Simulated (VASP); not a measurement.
# GaCo: molecular dynamics

Wanted: temperature and structure of GaCo along a short trajectory. The start is a cell from a database of measured crystal structures.

Method: PBEsol, spin-polarised from a ferromagnetic start (one magnetic atom a cell); plane waves and PAW (Ga, Co), in the first sound run; inputs show where later runs differ, in VASP 6.6.1.

Report form: the programs' logs are mostly left out.

## Step 1: Starting point

It takes space group Pm-3m (No. 221, cubic). Conventional cell: a = 2.878 Å, b = 2.878 Å, c = 2.878 Å, α = 90.00°, β = 90.00°, γ = 90.00°. Nearest to Ga lie 8 Co at 2.49 Å. Nearest to Co lie 8 Ga at 2.49 Å. Farther neighbours are not listed.

## Step 2: Relax the host

First cell and atoms are relaxed at a raised cutoff, so that later runs start from this functional's own cell.

File INCAR:

```
SYSTEM = GaCo
PREC = Accurate
ENCUT = 350
EDIFF = 1E-06
NELM = 120
ISMEAR = 1
SIGMA = 0.15
LREAL = .FALSE.
ALGO = Normal
GGA = PS
NBANDS = 15
ISPIN = 2
MAGMOM = 0 2
LASPH = .TRUE.
LMAXMIX = 4
LORBIT = 11
LWAVE = .FALSE.
LCHARG = .FALSE.
KPAR = 4
IBRION = 2
NSW = 40
ISIF = 3
EDIFFG = -0.02
POTIM = 0.4
```

File POSCAR:

```
GaCo
1.0
    2.8780000000      0.0000000000      0.0000000000
    0.0000000000      2.8780000000      0.0000000000
    0.0000000000      0.0000000000      2.8780000000
Ga Co
1 1
Direct
    0.5000000000      0.5000000000      0.5000000000
    0.0000000000      0.0000000000      0.0000000000
```

File KPOINTS:

```
Automatic mesh
0
Gamma
11 11 11
0 0 0
```

The projector-augmented-wave data sets are Ga and Co (PBE family, release 64).

Run with:

```
$ mpirun -np 4 vasp_std
```

Elapsed: 16 s, on 4 MPI ranks of Intel Xeon Platinum 8488C (Sapphire Rapids), shared host; peak memory 0.53 GiB.

The moments of the start collapse, so the state is non-magnetic; other starts or orders were not tried. The PAW data sets were made with PBE, which is usual practice but a small mismatch for other functionals. The data set Ga keeps the semicore shell frozen, which is cheaper and a little less accurate. The run keeps the 48 symmetry operations of its start, so it cannot find a distortion of lower symmetry.

The steps of the relaxation:

| step | energy less that of the first step (eV) | largest force (eV/Å) | pressure (GPa) | volume (Å³) |
| --- | --- | --- | --- | --- |
| 1 | 0.0000 | 0.0000 | -7.30 | 23.84 |
| 2 | -0.0132 | 0.0000 | 5.16 | 22.37 |
| 3 | -0.0219 | 0.0000 | -0.03 | 22.92 |

| conventional cell, symmetrised | before | after | change |
| --- | --- | --- | --- |
| a (Å) | 2.878 | 2.840 | -1.3 % |
| b (Å) | 2.878 | 2.840 | -1.3 % |
| c (Å) | 2.878 | 2.840 | -1.3 % |
| volume (Å³/atom) | 11.92 | 11.46 | -3.9 % |

Final coordinates:

```xyz
2
Lattice="2.8405 0.0000 0.0000 0.0000 2.8405 0.0000 0.0000 0.0000 2.8405" Properties=species:S:1:pos:R:3 pbc="T T T"
Ga    1.4202    1.4202    1.4202
Co    0.0000    0.0000    0.0000
```

Numbers from this step:

| Property | Result |
| --- | --- |
| electronic cycles | 37 |
| electrons | 12 |
| free energy (TOTEN) | -11.81 eV |
| Fermi energy | 7.886 eV |
| labelled metallic, from the levels on this mesh | yes |

The spin moment in the PAW sphere vanishes on all atoms.

The run ended after 3 ionic steps, 0.022 eV below its first step, once forces and stress met EDIFFG = -0.02.

## Step 3: Molecular dynamics

This step: PBEsol, spin-polarised from a ferromagnetic start; plane waves and PAW (Ga, Co) (VASP 6.6.1).

System of this step: GaCo. It takes space group Pm-3m (No. 221, cubic). The conventional cell has a = 2.840 Å, b = 2.840 Å, c = 2.840 Å, α = 90.00°, β = 90.00°, γ = 90.00°. Nearest to Ga lie 8 Co at 2.46 Å. Co has 8 Ga at 2.46 Å nearest. Farther neighbours are not listed.

Few k-points, a looser threshold and, at fixed cell, a modest cutoff make many steps affordable, at some cost in the accuracy of forces and more in that of pressure. The electronic smearing is set to the highest ionic temperature of the stage, and to no less than 300 K.

File INCAR:

```
SYSTEM = GaCo
PREC = Normal
ENCUT = 230
EDIFF = 1E-04
NELM = 120
ISMEAR = -1
SIGMA = 0.0776
LREAL = Auto
ALGO = Fast
GGA = PS
NBANDS = 139
ISPIN = 2
MAGMOM = 0 0 0 0 0 0 0 0 0 0 0 0 0 0 0 0 2 2 2 2 2 2 2 2 2 2 2 2 2 2 2 2
LASPH = .TRUE.
LMAXMIX = 4
LWAVE = .FALSE.
LCHARG = .FALSE.
KPAR = 4
IBRION = 0
NSW = 120
POTIM = 2
TEBEG = 900
TEEND = 900
ISYM = 0
ISIF = 2
NELMIN = 4
MAXMIX = 40
NBLOCK = 1
RANDOM_SEED = 992036 0 0
NWRITE = 1
MDALGO = 1
ANDERSEN_PROB = 0.1
```

File POSCAR:

```
GaCo
1.0
    0.0000000000      5.6809549986      5.6809549986
    5.6809549986      0.0000000000      5.6809549986
    5.6809549986      5.6809549986      0.0000000000
Ga Co
16 16
Direct
    0.1250000000      0.1250000000      0.1250000000
    0.6250000000      0.1250000000      0.1250000000
    0.1250000000      0.6250000000      0.1250000000
    0.1250000000      0.1250000000      0.6250000000
    0.3750000000      0.3750000000      0.3750000000
    0.6250000000      0.6250000000      0.1250000000
    0.6250000000      0.1250000000      0.6250000000
    0.8750000000      0.3750000000      0.3750000000
    0.1250000000      0.6250000000      0.6250000000
    0.3750000000      0.8750000000      0.3750000000
    0.3750000000      0.3750000000      0.8750000000
    0.6250000000      0.6250000000      0.6250000000
    0.8750000000      0.8750000000      0.3750000000
    0.8750000000      0.3750000000      0.8750000000
    0.3750000000      0.8750000000      0.8750000000
    0.8750000000      0.8750000000      0.8750000000
    0.0000000000      0.0000000000      0.0000000000
    0.5000000000      0.0000000000      0.0000000000
    0.0000000000      0.5000000000      0.0000000000
    0.0000000000      0.0000000000      0.5000000000
    0.2500000000      0.2500000000      0.2500000000
    0.5000000000      0.5000000000      0.0000000000
    0.5000000000      0.0000000000      0.5000000000
    0.7500000000      0.2500000000      0.2500000000
    0.0000000000      0.5000000000      0.5000000000
    0.2500000000      0.7500000000      0.2500000000
    0.2500000000      0.2500000000      0.7500000000
    0.5000000000      0.5000000000      0.5000000000
    0.7500000000      0.7500000000      0.2500000000
    0.7500000000      0.2500000000      0.7500000000
    0.2500000000      0.7500000000      0.7500000000
    0.7500000000      0.7500000000      0.7500000000
```

File KPOINTS:

```
Automatic mesh
0
Gamma
2 2 2
0 0 0
```

Run with:

```
$ mpirun -np 4 vasp_std
```

The job ended after 46 min (4 MPI ranks; peak memory 2.3 GiB).

The magnetic state follows from one typed start and may not be the lowest.

The trajectory, sampled:

| time (fs) | T (K) | potential (meV/atom) |
| --- | --- | --- |
| 2.0 | 900 | 0.0 |
| 18.0 | 707 | 24.4 |
| 34.0 | 742 | 67.9 |
| 50.0 | 721 | 105.9 |
| 66.0 | 748 | 103.9 |
| 82.0 | 959 | 93.6 |
| 98.0 | 891 | 103.5 |
| 114.0 | 776 | 115.3 |
| 128.0 | 861 | 127.5 |
| 144.0 | 750 | 140.7 |
| 160.0 | 822 | 138.2 |
| 176.0 | 919 | 138.3 |
| 192.0 | 846 | 138.6 |
| 208.0 | 754 | 149.5 |
| 224.0 | 1091 | 121.3 |
| 240.0 | 1013 | 122.0 |

Mean square displacement at the end: Ga 0.040 Å², Co 0.030 Å².

Positions (Å) and forces (eV/Å) at 240.0 fs:

```xyz
32
Lattice="0.000 5.681 5.681 5.681 0.000 5.681 5.681 5.681 0.000" Properties=species:S:1:pos:R:3:forces:R:3 pbc="T T T"
Ga    1.493    1.349    1.456   -1.842    1.634   -0.572
Ga    1.629    4.350    4.237   -1.852   -0.559   -0.042
Ga    4.267    1.337    4.281    0.795    0.357    0.314
Ga    4.127    4.258    1.266    1.867   -0.414    1.938
Ga    4.093    4.385    4.168    1.733   -0.677    0.603
Ga    4.175    4.224    7.033    0.288   -0.268    0.053
Ga    4.344    7.080    4.379    0.113    0.030   -0.447
Ga    4.370    6.930    7.275   -0.521    1.850   -1.277
Ga    7.184    4.395    4.044   -0.506   -1.343    1.966
Ga    7.211    4.121    7.006   -0.978   -0.130    0.855
Ga    7.140    7.233    4.450   -1.246   -1.571   -1.174
Ga    6.857    7.204    7.191    1.387   -0.508   -0.480
Ga    7.199    7.220    9.897   -0.709   -0.273    0.219
Ga    7.036    9.964    7.132    0.255   -0.118   -0.424
Ga    9.866    6.914    7.144    1.662    1.317   -0.991
Ga    9.732    9.988   10.040    2.459    0.212   -2.195
Co    0.203    5.641    5.489   -1.139    0.665    0.769
Co   11.223    8.535    8.502    0.843   -0.361    0.028
Co    2.777    0.156    2.805    0.633   -1.240    0.759
Co    2.988    8.500    5.584   -1.419   -1.007    1.038
Co    2.782    2.751    3.012    0.834    0.453   -1.658
Co    8.560    8.454    5.659    0.399    0.580    1.051
Co    8.448    5.763    8.430   -0.328   -0.464    0.207
Co    2.847    5.769    5.758    0.334   -0.191   -0.392
Co    5.667    2.961    2.961   -0.749   -0.103   -0.480
Co    5.686    2.846    5.671   -0.072   -0.588   -0.182
Co    5.708    5.740    3.011   -0.518    0.395   -1.081
Co    5.717    5.520    5.770   -0.036    0.652   -0.815
Co    5.651    5.427    8.414    0.638    0.325    1.336
Co    5.762    8.662    5.593   -0.815    0.039    0.643
Co    8.459    5.624    5.705   -0.653    1.178   -0.106
Co    8.621    8.482    8.410   -0.828    0.114    0.550
```

Numbers from this step:

- electronic cycles: 518
- electrons: 192
- mean temperature over the second half: 872.4 K
- mean potential energy over the second half: -5.732 eV/atom

Second half of the stage. Table of pair distribution g(r) by r; read off at these points:

| r (Å) | Ga-Ga | Ga-Co | Co-Co |
| --- | --- | --- | --- |
| 0.04 | 0 | 0 | 0 |
| 0.21 | 0 | 0 | 0 |
| 0.47 | 0 | 0 | 0 |
| 0.64 | 0 | 0 | 0 |
| 0.90 | 0 | 0 | 0 |
| 1.07 | 0 | 0 | 0 |
| 1.24 | 0 | 0 | 0 |
| 1.50 | 0 | 0 | 0 |
| 1.67 | 0 | 0 | 0 |
| 1.84 | 0 | 0 | 0 |
| 2.10 | 0 | 0.07 | 0 |
| 2.27 | 0 | 3.05 | 0 |
| 2.53 | 0.388 | 5.29 | 0.458 |
| 2.70 | 2.09 | 1.51 | 3.21 |
| 2.87 | 3.43 | 0.263 | 2.13 |
| 3.13 | 0.462 | 0 | 1.01 |
| 3.30 | 0.024 | 0 | 0.155 |
| 3.47 | 0 | 0 | 0.044 |
| 3.73 | 0.823 | 0 | 1.09 |
| 3.90 | 2.91 | 0 | 2.59 |
| 4.16 | 2.43 | 0.013 | 2.36 |
| 4.33 | 0.554 | 0.331 | 0.785 |
| 4.50 | 0.048 | 2.28 | 0.057 |
| 4.76 | 1.10 | 4.09 | 1.17 |
| 4.84 | 1.62 | 3.31 | 1.37 |
| 4.93 | 1.28 | 1.93 | 1.31 |
| 5.10 | 0.634 | 0.3 | 0.716 |
| 5.36 | 0.185 | 0.009 | 0.244 |
| 5.53 | 0.696 | 0 | 0.563 |
| 5.61 | 0.802 | 0.007 | 0.802 |
| 5.79 | 0.739 | 0.123 | 0.757 |
| 5.96 | 0.217 | 0.953 | 0.625 |

Beyond half the shortest lattice vector, 4.0 Å, g(r) counts periodic images.

From every step, with the plain mean of all displacements taken off; figures from the saved frames alone differ a little. The mean square displacement by time:

| time (fs) | Ga (Å²) | Co (Å²) |
| --- | --- | --- |
| 10 | 0.0027 | 0.0024 |
| 20 | 0.0063 | 0.0091 |
| 30 | 0.0106 | 0.0155 |
| 40 | 0.0165 | 0.0218 |
| 50 | 0.0222 | 0.0246 |
| 60 | 0.0234 | 0.0248 |
| 70 | 0.0212 | 0.0247 |
| 80 | 0.0205 | 0.0248 |
| 90 | 0.0215 | 0.0293 |
| 100 | 0.0252 | 0.0343 |
| 110 | 0.0296 | 0.037 |
| 120 | 0.0324 | 0.0409 |
| 130 | 0.0319 | 0.044 |
| 140 | 0.0337 | 0.0495 |
| 150 | 0.0351 | 0.0528 |
| 160 | 0.0332 | 0.0518 |
| 170 | 0.0335 | 0.0522 |
| 180 | 0.0352 | 0.0523 |
| 190 | 0.0375 | 0.0522 |
| 200 | 0.039 | 0.0497 |
| 210 | 0.0392 | 0.0436 |
| 220 | 0.0374 | 0.0368 |
| 230 | 0.0374 | 0.0321 |

## Step 4: Results

```json
{
  "stage 1 (andersen, 900 to 900 K)": "mean temperature over the second half 872 K"
}
```

In words: Over the second half of the last stage the temperature averages 872 K, against a target of 900 K at its end. The stage lasts 238 fs, and over its second half the mean square displacements average 0.036 Å² for Ga and 0.046 Å² for Co. In the last stage all atoms vibrate about fixed places. The run is short and the cell small, so averages carry sampling noise and a crystal can overheat past its melting point. Pair distances beyond half the cell's width count periodic images.

[Lines on the potential files, build, host, timing and source positions are cut from VASP's logs without a mark.]

[Logs are printed without paths, hosts, clocks, repeated set-up lines and the standing remarks that a program may print on its own settings, such as how far it seeks lower states.]

[Hosts, paths, dates, database ids (printed as entryN), source tags and the programs' standing remarks are cut or masked in the printed files.]

[Runs that stopped without an error message from VASP are left out.]
